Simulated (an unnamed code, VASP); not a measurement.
**Cross-check of Ag (fcc) between VASP and the unnamed code**

Aim: how closely do two programs agree when they are given the same cell, functional and k mesh? The cell is taken from a series of runs on this material, whose earlier steps may have relaxed, scaled, displaced or heated it; both programs get it as it stands.

Method: plane waves, with VASP 6.6.1 beside it; PBE0, in the unnamed code.

### Step 1. Set-up

The structure is cubic, space group Fm-3m (No. 225). Conventional cell: a = 4.054 Å, b = 4.054 Å, c = 4.054 Å, α = 90.00°, β = 90.00°, γ = 90.00°. Nearest to Ag lie 12 Ag at 2.87 Å.

### Step 2. The unnamed code: single point, PBE0

The unnamed code runs on its PAW soft_1 files.

A single point takes one fixed geometry, so differences don't come from the geometry; what else differs is listed under the comparison.

The input, input.yaml:

```yaml
crystal:
  lattice:
    - [0.0, 2.0271994601, 2.0271994601]
    - [2.0271994601, 0.0, 2.0271994601]
    - [2.0271994601, 2.0271994601, 0.0]
  atoms:
    - { symbol: Ag, position: [0.0, 0.0, 0.0] }
basis:
  ecutwfc: 420
  xc_grid: 2
hamiltonian:
  xc: pbe0
  pseudopotentials: { kind: paw, paw: { folder: soft_1 } }
kpoints:
  mp_grid: { grid: [9, 9, 9] }
scf:
  occupations: { method: fermi_dirac, width: 0.05 }
  max_iter: 150
output:
  forces: true
  stress: true
checkpoint:
  write: "../Ag.pbe0.run"
  compress: false
  write_wavefunctions: false
  write_every: 100000
```

Command:

```bash
> dft run input.yaml --threads 4 --pin off --max-ram 13189MiB --backend cpu --events-out ev --progress --plain --runs-dir out
```

Numbers of over 12 decimals in the logs are rounded to 6 here.

The log of the run:

```text
Warning: output.stress: scf.convergence.dr2_threshold = 1e-7 eV (the SCF's general default) is looser than the 1e-10 eV advised for a printed stress (1e-10 eV for each atom of the cell: 1). What an SCF threshold leaves in a stress goes as its square root, and in the free energy as the threshold itself, and one threshold admits the most on a small cell: [figures from the program's tests cut] Set scf.convergence.dr2_threshold to 1e-10 eV or tighter. The threshold is an SCF's pass mark: one that does not reach it within its budget of iterations ends unconverged, or closes short of it on a stop that the run arms, and scf.convergence.dr2_threshold's page says what that costs each kind of run
Warning: output.stress: scf.exx.energy_threshold = 1e-6 eV is looser than the 1e-8 eV advised for a stress under a hybrid functional (1e-8 eV for each atom of the cell: 1). Every SCF of the exchange loop can meet its threshold on dr2 while the loop round them stops early: no threshold on dr2 bounds what that leaves in the stress. Set scf.exx.energy_threshold to 1e-8 eV or tighter. The threshold is the loop's pass mark: a loop that does not reach it within its budget of cycles ends unconverged, and scf.exx.energy_threshold's page has the law
Engine: dft, aarch64-unknown-linux-gnu
Pseudopotentials: kind: paw
Pseudopotential: Ag, paw, valence charge 19, recommended cutoff 420 eV (normal), soft_1/Ag.paw
Functional definition: PBE0
  parameter a = 0.25
  parameter kappa = 0.804
  parameter beta = 0.066725
  exchange = (1 - a)*pbe_x(kappa = kappa, mu = beta*pi^2/3) + a*exact_x
  correlation = pbe_c(beta = beta)
Crystal: 1 atoms, lattice volume = 16.662 Å³
Basis set: ecut = 420 eV, 331 PW (Γ), exchange–correlation on 40×40×40 points (8 copies of the dense FFT grid, shifted against one another)
Bands: 14, of which v1, the nominal top of the filled ones, is band 10 counted from 1 (9 counted from 0)
Symmetry: 48 space group operations
Space group: Fm-3m (ITA 225), of the structure as read, at distance tolerance 2.6e-5 Å
k-points: 35 of 729
Non-local potential: Ag, projectors of the file, l = 0: 3, l = 1: 2, l = 2: 2, l = 3: 1
PAW form: soft (Blöchl's): semilocal exchange-correlation on the pseudo side does not see the compensation charge
PAW frozen core: Ag, regenerated for the run's functional, and the local potential with it (the file was generated under x = pbe(κ = 0.804, μ = 0.219515), c = pbe(β = 0.066725))
PAW one-centre angular grid: Ag, 590 points (default); XC on 64 Gauss nodes
Initial density: superposition of atomic densities (chi_scale 0.1, normalization cell)
Initial wavefunctions: pseudopotential atomic-orbital guess
Functional: x = pbe(κ = 0.804, μ = 0.219515), c = pbe(β = 0.066725), warm-up for x = 0.75 pbe(κ = 0.804, μ = 0.219515) + 0.25 exact, c = pbe(β = 0.066725)
SCF iter   1: F=—  HF=-7590.860484 eV  |F-HF|=—  |Δ(HF+E_count)|=         —  Δρ=7.43e-2  dr2=9.67e-1  ethr=1.00e-1  ⟨swp⟩=5.3  Hψ=1428  notcnv=0
preconditioner: auto → none  [insulator: Δε(μ)=0.421 eV  Ē_g=15.917 eV  σ=0.050 eV  W_gap=0.93  n_scr=8 (ndim 8)  ℏωp=30.2 eV  f_vac=0.000  D(μ)=0.08/eV (n_scr^D=0)]
SCF iter   2: F=—  HF=-7590.662143 eV  |F-HF|=—  |Δ(HF+E_count)|=   1.98e-1  Δρ=3.75e-2  dr2=1.38e-1  ethr=5.09e-3  ⟨swp⟩=3.1  Hψ=1292  notcnv=0  defer=2
iter 3 solved again at ethr=3.21e-5 eV; its pass at ethr=7.27e-4 eV (dr2=6.11e-3 eV) is discarded
SCF iter   3: F=—  HF=-7590.610556 eV  |F-HF|=—  |Δ(HF+E_count)|=   5.16e-2  Δρ=7.96e-3  dr2=6.10e-3  ethr=3.21e-5  ⟨swp⟩=2.0  Hψ=2010  notcnv=0
SCF iter   4: F=—  HF=-7590.608560 eV  |F-HF|=—  |Δ(HF+E_count)|=   2.00e-3  Δρ=7.81e-4  dr2=9.79e-5  ethr=3.21e-5  ⟨swp⟩=2.0  Hψ=835  notcnv=0
SCF iter   5: F=—  HF=-7590.608559 eV  |F-HF|=—  |Δ(HF+E_count)|=   1.38e-6  Δρ=1.94e-4  dr2=3.73e-6  ethr=5.15e-7  ⟨swp⟩=3.0  Hψ=1020  notcnv=0
SCF iter   6: F=—  HF=-7590.608558 eV  |F-HF|=—  |Δ(HF+E_count)|=   2.46e-7  Δρ=1.77e-5  dr2=2.95e-8  ethr=1.96e-8  ⟨swp⟩=3.0  Hψ=1046  notcnv=0
SCF iter   7: F=—  HF=-7590.608558 eV  |F-HF|=—  |Δ(HF+E_count)|=   1.02e-8  Δρ=5.63e-6  dr2=3.27e-9  ethr=1.55e-10  ⟨swp⟩=2.8  Hψ=878  notcnv=0
SCF iter   8: F=-7590.608558 eV  HF=-7590.608558 eV  |F-HF|=9.09e-12  |Δ(HF+E_count)|=   1.08e-9  Δρ=3.51e-7  dr2=8.40e-12  ethr=1.72e-11  ⟨swp⟩=3.0  Hψ=994  notcnv=0
SCF 1 converged in 8 iterations: F = -7590.608558 eV  dr2 = 8.40e-12
  greatest PAW one-centre occupation: 1.001 electrons in one spin orbital (limit 2), on the Ag atom at site 0 (counted from 0), in its partial waves of l = 0
Initial density: handed on by an earlier stage of this run
Initial wavefunctions: those handed on with the density
Functional: x = 0.75 pbe(κ = 0.804, μ = 0.219515) + 0.25 exact, c = pbe(β = 0.066725)
Frozen-core exchange: fock
iter 1 solved again at ethr=1.64e-4 eV; its pass at ethr=1.00e-1 eV (dr2=3.11e-2 eV) is discarded
SCF iter   1: F=—  HF=-7593.264579 eV  |F-HF|=—  |Δ(HF+E_count)|=         —  Δρ=1.39e-2  dr2=3.43e-2  ethr=1.64e-4  ⟨swp⟩=3.3  Hψ=2030  notcnv=0
preconditioner: auto → none  [insulator: Δε(μ)=0.951 eV  Ē_g=19.494 eV  σ=0.050 eV  W_gap=0.94  n_scr=8 (ndim 8)  ℏωp=30.2 eV  f_vac=0.000  D(μ)=0.08/eV (n_scr^D=0)]
SCF iter   2: F=—  HF=-7593.259547 eV  |F-HF|=—  |Δ(HF+E_count)|=   5.03e-3  Δρ=4.90e-3  dr2=1.33e-3  ethr=1.64e-4  ⟨swp⟩=3.0  Hψ=1182  notcnv=0
SCF iter   3: F=—  HF=-7593.258947 eV  |F-HF|=—  |Δ(HF+E_count)|=   6.01e-4  Δρ=1.94e-3  dr2=3.89e-4  ethr=6.30e-6  ⟨swp⟩=3.0  Hψ=973  notcnv=0
SCF iter   4: F=—  HF=-7593.258869 eV  |F-HF|=—  |Δ(HF+E_count)|=   7.78e-5  Δρ=8.61e-4  dr2=7.69e-5  ethr=1.64e-6  ⟨swp⟩=2.4  Hψ=843  notcnv=0
SCF iter   5: F=-7593.258847 eV  HF=-7593.258849 eV  |F-HF|=1.85e-6  |Δ(HF+E_count)|=   2.00e-5  Δρ=1.74e-4  dr2=3.28e-6  ethr=3.28e-7  ⟨swp⟩=2.7  Hψ=887  notcnv=0
SCF 2 stopped early in 5 iterations: F = -7593.258847 eV  dr2 = 3.28e-6
  greatest PAW one-centre occupation: 1.004 electrons in one spin orbital (limit 2), on the Ag atom at site 0 (counted from 0), in its partial waves of l = 0
hybrid outer 1: dexx = +6.578e-3 eV, tail = 3.56e-5 eV
Frozen-core exchange: fock
SCF iter   1: F=—  HF=-7593.259137 eV  |F-HF|=—  |Δ(HF+E_count)|=         —  Δρ=1.59e-4  dr2=2.35e-6  ethr=9.37e-7  ⟨swp⟩=3.8  Hψ=1210  notcnv=0
preconditioner: auto → none  [insulator: Δε(μ)=0.930 eV  Ē_g=19.366 eV  σ=0.050 eV  W_gap=0.94  n_scr=8 (ndim 8)  ℏωp=30.2 eV  f_vac=0.000  D(μ)=0.08/eV (n_scr^D=0)]
SCF iter   2: F=—  HF=-7593.259136 eV  |F-HF|=—  |Δ(HF+E_count)|=   7.12e-7  Δρ=7.11e-5  dr2=1.85e-7  ethr=1.21e-8  ⟨swp⟩=2.7  Hψ=875  notcnv=0
SCF iter   3: F=—  HF=-7593.259136 eV  |F-HF|=—  |Δ(HF+E_count)|=   3.68e-8  Δρ=2.42e-5  dr2=1.94e-8  ethr=9.24e-10  ⟨swp⟩=2.9  Hψ=903  notcnv=0  defer=2
SCF iter   4: F=-7593.259136 eV  HF=-7593.259136 eV  |F-HF|=5.49e-9  |Δ(HF+E_count)|=   4.55e-9  Δρ=7.32e-6  dr2=6.32e-9  ethr=1.01e-10  ⟨swp⟩=3.1  Hψ=1310  notcnv=0  defer=1
SCF 3 converged in 4 iterations: F = -7593.259136 eV  dr2 = 6.32e-9
  Residual-converged pass: ⟨swp⟩=1.9  Hψ=583  notcnv=0  max |occ|·‖R‖ = 2.4e-6 eV (tolerance 2.4e-6 eV)  dr2=6.32e-9  dr2_onsite=4.84e-10  max |Δocc| = 1.0e-14
hybrid outer 2: dexx = +4.056e-7 eV, tail = 3.81e-8 eV, Δε = 3.04e-3 eV (about 1.28e-4 eV left of the loop's levels)
hybrid SCF converged: 2 outer / 9 inner (+8 warm-up), last move |dexx| = 4.06e-7 eV, tail = 3.81e-8 eV
Stability not checked: this state was not tested for a lower state beside it, because the functional holds exact exchange (a hybrid, or Hartree-Fock), whose exchange loop this test does not read (fock_operator; see scf.lower_state_search)
Free energy (F): -7593.259137 eV
Frozen-core exchange: fock
Harris-Foulkes:  -7593.259137 eV  (|F-HF|=5.49e-9)
Internal energy: -7593.258362 eV  (E = F + TS)
E sigma→0 (E₀):  -7593.258749 eV
Entropy (-TS):   -0.000775 eV (-0.775 meV/atom)
Fermi energy:    18.110432 eV
--- Per-component energies (eV) ---
  E_band       = -284.101798
  E_kinetic    = 470.063310
  E_local      = -2053.231776  (includes V_loc(G=0)·N_el)
  E_nonlocal   = 32.048283
  E_hartree    = 1016.082133
  E_xc         = -123.087860
  E_vxc        = -155.662981  (∫ρ·V_xc dr)
  E_exx        = -87.781640  (= α·E_x^exact, valence–valence)
  E_paw        = -3907.568297  (= ΣΔE_a)
  E_vpaw       = -433.916135  (= ΣTr[D̂ρ^β])
  E_aug_tail   = 0.000363  (compensation charges beyond the density's cutoff)
  E_ewald      = -2939.197732
  E_core_change = -0.585146  (= ΣΔE_core)
  E_smearing   = -0.000775  (= −TS)
  E_closure    = -0.000000  (closes the sum)
  Σ components = -7593.259137   (vs F -7593.259137, Δ=9.09e-13)
--- Forces (eV/Å), atoms counted from 1 ---
  atom   1  Ag     0.00000000     0.00000000    -0.00000000
  max |Σ_I F_I| component: 9.04e-32 eV/Å
--- Stress (GPa, compression-positive) ---
        6.361334      -0.000000       0.000000
       -0.000000       6.361334      -0.000000
       -0.000000      -0.000000       6.361334
  P = ⅓ Tr σ = 6.3613 GPa (63.613 kbar)
--- Band table (eV; the first three rows and the last of 35) ---
  k-point 0: bands = [... 6 lower, 10.9843, 10.9843, 12.1115, 12.1115, 34.7823, 38.7065]
  k-point 1: bands = [... 6 lower, 11.0950, 11.0950, 12.0794, 12.0794, 34.7197, 36.3955]
  k-point 2: bands = [... 6 lower, 11.2158, 11.2535, 12.1927, 12.1927, 31.3721, 35.5939]
  k-point 34: bands = [... 6 lower, 10.9967, 12.2157, 13.2418, 22.5925, 25.6678, 26.7880]
  guard bands above this table: 2 of the run's 14 bands. The solve was not asked for them (output.publish_guard_bands: true or output.eigenvalues: true publishes all)
```

The job ended after 9.8 s (4 threads of Arm Neoverse V1, shared host; peak memory 1.2 GiB).

In the SCF lines HF is the Harris–Foulkes energy and dr2 the Hartree energy of the density residual, in eV; the loop may stop once dr2 is under the threshold and the program's other checks hold. Hψ counts applications of the Hamiltonian.

The run ends at a pressure of 6.36 GPa.

### Step 3. VASP: single point, PBE0

The same cell, functional, mesh and smearing now go to VASP, with its own data sets.

Lines of VASP's logs that name or quote its potential files are left out.

The run reads the wave functions of an earlier VASP run, which isn't shown here.

The input, INCAR:

```
SYSTEM = Ag
PREC = Accurate
ENCUT = 400
EDIFF = 1E-06
NELM = 100
ISMEAR = -1
SIGMA = 0.05
LREAL = .FALSE.
ALGO = Normal
LHFCALC = .TRUE.
AEXX = 0.25
GGA = PE
LASPH = .TRUE.
NBANDS = 11
PRECFOCK = Fast
LORBIT = 11
LWAVE = .FALSE.
LCHARG = .FALSE.
KPAR = 8
ISIF = 2
```

The input, POSCAR:

```
Ag
1.0
    0.0000000000      2.0271994601      2.0271994601
    2.0271994601      0.0000000000      2.0271994601
    2.0271994601      2.0271994601      0.0000000000
Ag
1
Direct
    0.0000000000      0.0000000000      0.0000000000
```

The input, KPOINTS:

```
Automatic mesh
0
Gamma
9 9 9
0 0 0
```

Potentials, in the order of the species: Ag (PBE family, release 64).

Command:

```bash
> mpirun -np 8 vasp_std
```

The log of the run:

```text
[banner, memory and clock lines left out]
running    8 mpi-ranks, on    1 nodes
 distrk:  each k-point on    1 cores,    8 groups
 distr:  one band on    1 cores,    1 groups

 POSCAR found type information on POSCAR Ag
 POSCAR found :  1 types and       1 ions
|                                                                             |
|           W    W    AA    RRRRR   N    N  II  N    N   GGGG   !!!           |
|           W    W   A  A   R    R  NN   N  II  NN   N  G    G  !!!           |
|           W    W  A    A  R    R  N N  N  II  N N  N  G       !!!           |
|           W WW W  AAAAAA  RRRRR   N  N N  II  N  N N  G  GGG   !            |
|           WW  WW  A    A  R   R   N   NN  II  N   NN  G    G                |
|           W    W  A    A  R    R  N    N  II  N    N   GGGG   !!!           |
|                                                                             |
|     For optimal performance we recommend to set                             |
|       NCORE = 2 up to number-of-cores-per-socket                            |
|     NCORE specifies how many cores store one orbital (NPAR=cpu/NCORE).      |
|     This setting can greatly improve the performance of VASP for DFT.       |
|     The default, NCORE=1 might be grossly inefficient on modern             |
|     multi-core architectures or massively parallel machines. Do your        |
|     Unfortunately you need to use the default for GW and RPA                |
|     calculations (for HF NCORE is supported but not extensively tested      |
|     yet).                                                                   |
|                                                                             |

 LDA part: xc-table for (Slater+PW92), standard interpolation
 found WAVECAR, reading the header
 POSCAR, INCAR and KPOINTS ok, starting setup
 FFT: planning ... GRIDC
 FFT: planning ... GRID_SOFT
 FFT: planning ... GRID
 reading WAVECAR
 the WAVECAR file was read successfully
 initial charge from wavefunction
 entering main loop
       N       E                     dE             d eps       ncg     rms          rms(c)
DAV:   1    -0.306268303578E+01   -0.30627E+01   -0.47411E-01   794   0.473E+00    0.988E-01
DAV:   2    -0.305745321299E+01    0.52298E-02   -0.23510E-02   863   0.180E+00    0.711E-01
DAV:   3    -0.305594346281E+01    0.15098E-02   -0.87049E-03   869   0.973E-01    0.515E-01
DAV:   4    -0.305612693533E+01   -0.18347E-03   -0.68856E-04   860   0.233E-01    0.334E-01
DAV:   5    -0.305610143208E+01    0.25503E-04   -0.16892E-05   818   0.463E-02    0.193E-01
DAV:   6    -0.305608889607E+01    0.12536E-04   -0.10375E-05   809   0.359E-02    0.111E-01
DAV:   7    -0.305608531120E+01    0.35849E-05   -0.88711E-07   439   0.102E-02    0.655E-02
DAV:   8    -0.305608371381E+01    0.15974E-05   -0.80063E-08   433   0.279E-03    0.394E-02
DAV:   9    -0.305608301019E+01    0.70362E-06   -0.63359E-08   430   0.194E-03
   1 F= -.30560830E+01 E0= -.30556950E+01  d E =-.775982E-03
```

Parts of OUTCAR (step 3):

```text
ion  position               nearest neighbor table
   1  0.000  0.000  0.000-

  LATTYP: Found a face centered cubic cell.
 ALAT       =     4.0543989202

 Subroutine GETGRP returns: Found 48 space group operations
 (whereof 48 operations were pure point group operations)

The static configuration has the point symmetry O_h .

 Found     35 irreducible k-points:

   k-points           NKPTS =     35   k-points in BZ     NKDIM =    729   number of bands    NBANDS=     11

   dimension x,y,z NGX =    20 NGY =   20 NGZ =   20
   dimension x,y,z NGXF=    40 NGYF=   40 NGZF=   40

   ENCUT  =  400.0 eV  29.40 Ry    5.42 a.u.   4.68  4.68  4.68*2*pi/ulx,y,z

   NELECT =      11.0000    total number of electrons

 k-points in reciprocal lattice and weights: Automatic mesh
   0.00000000  0.00000000  0.00000000       0.001
   0.11111111  0.00000000  0.00000000       0.011
   0.22222222  0.00000000  0.00000000       0.011
   0.33333333  0.00000000  0.00000000       0.011
   0.44444444  0.00000000  0.00000000       0.011
   0.11111111  0.11111111  0.00000000       0.008
   0.22222222  0.11111111  0.00000000       0.033
   0.33333333  0.11111111  0.00000000       0.033
   0.44444444  0.11111111  0.00000000       0.033
[...]
-0.33333333  0.44444444  0.11111111       0.033
  -0.33333333  0.44444444  0.22222222       0.033

  exchange ACFDT corr.  =         0.00000000  see jH, gK, PRB 81, 115126

 average (electrostatic) potential at core
       1 -63.8426

 E-fermi :   9.1162

 k-point     1 :       0.0000    0.0000    0.0000
  band No.  band energies     occupation
    ...
      2       1.9571      2.00000
      3       1.9571      2.00000
      4       1.9571      2.00000
      5       3.0749      2.00000
      6       3.0749      2.00000
      7      26.0336      0.00000
      8      29.9530      0.00000
      9      29.9530      0.00000
     10      29.9530      0.00000
     11      34.6432      0.00000

 k-point     2 :       0.1111    0.0000    0.0000
  band No.  band energies     occupation
    ...
      2       1.8848      2.00000
      3       2.0673      2.00000
      4       2.0673      2.00000
      5       3.0432      2.00000
      6       3.0432      2.00000
      7      25.9136      0.00000
      8      27.5704      0.00000
      9      30.1512      0.00000
     10      30.1512      0.00000
     11      34.2295      0.00000

 k-point     3 :       0.2222    0.0000    0.0000
  band No.  band energies     occupation
    ...
      2       2.1866      2.00000
      3       2.1866      2.00000
      4       2.2246      2.00000
      5       3.1551      2.00000
      6       3.1551      2.00000
      7      22.3997      0.00000
      8      26.8173      0.00000
      9      30.3357      0.00000
     10      30.3357      0.00000
     11      33.2458      0.00000

  Total        0.6043625      0.6043625      0.6043625     -0.0000000      0.0000000      0.0000000
  in kB       58.1150554     58.1150554     58.1150554     -0.0000000      0.0000000      0.0000000
  external PRESSURE =      58.1150554 kB  Pullay stress =       0.0000000 kB

  energy-cutoff  :      400.00
  volume of cell :       16.66
      direct lattice vectors                 reciprocal lattice vectors
     0.000000000  2.027199460  2.027199460    -0.246645685  0.246645685  0.246645685
     2.027199460  0.000000000  2.027199460     0.246645685 -0.246645685  0.246645685
     2.027199460  2.027199460  0.000000000     0.246645685  0.246645685 -0.246645685

 POSITION                                       TOTAL-FORCE (eV/Angst)
 -----------------------------------------------------------------------------------
      0.00000      0.00000      0.00000         0.000000      0.000000      0.000000
 -----------------------------------------------------------------------------------
    total drift:                                0.000000      0.000000      0.000000

  FREE ENERGIE OF THE ION-ELECTRON SYSTEM (eV)
  ---------------------------------------------------
  free  energy   TOTEN  =        -3.0560830102 eV

  energy  without entropy=       -3.0553070278  energy(sigma->0) =       -3.05569502

 total charge
# of ion       s       p       d       tot
------------------------------------------
    1        0.446   0.300   9.234   9.980

[... 3 further parts left out ...]
```

This run has no spin polarisation. Its electron count is odd, so without a moment it is a metal by construction. The k-mesh is coarse for a metal.

### Step 4. Side by side

Known differences besides the potentials themselves: exact exchange at q = 0 is treated differently, which shows on coarse meshes; VASP keeps PBE cores, the unnamed code makes them for the functional; the data sets hold 19 valence electrons in the unnamed code (on its PAW soft_1 files) and 11 in VASP; the cutoff is 420 eV in the unnamed code and 400 eV in VASP; VASP takes a coarser grid for exact exchange (PRECFOCK = Fast). Total energies have different zeros and are not compared.

Both answers:

```
      quantity  unnamed  VASP  difference
pressure (GPa)    6.36  5.81       +0.55
```

### Step 5. Results

| Quantity | Value |
| --- | --- |
| difference in pressure (single point, PBE0) | 0.55 GPa |

In words: The difference in pressure is 0.55 GPa (single point, PBE0), within the 1 GPa picked in this series as the mark of a large difference. The data sets hold unlike numbers of valence electrons (19 in the unnamed code and 11 in VASP), so part of the differences may come from the potentials. Such differences can come from data sets, numerical settings and the points named under the comparisons, not from the functional's error against experiment.

[Lines on the potential files, build, host, timing and source positions are cut from VASP's logs without a mark.]

[Logs are printed without paths, hosts, clocks, repeated set-up lines and the standing remarks that a program may print on its own settings, such as how far it seeks lower states.]

[Hosts, paths, dates, database ids (printed as entryN), source tags and the programs' standing remarks are cut or masked in the printed files.]

[VASP runs that did not converge can be left out without a line of their own.]
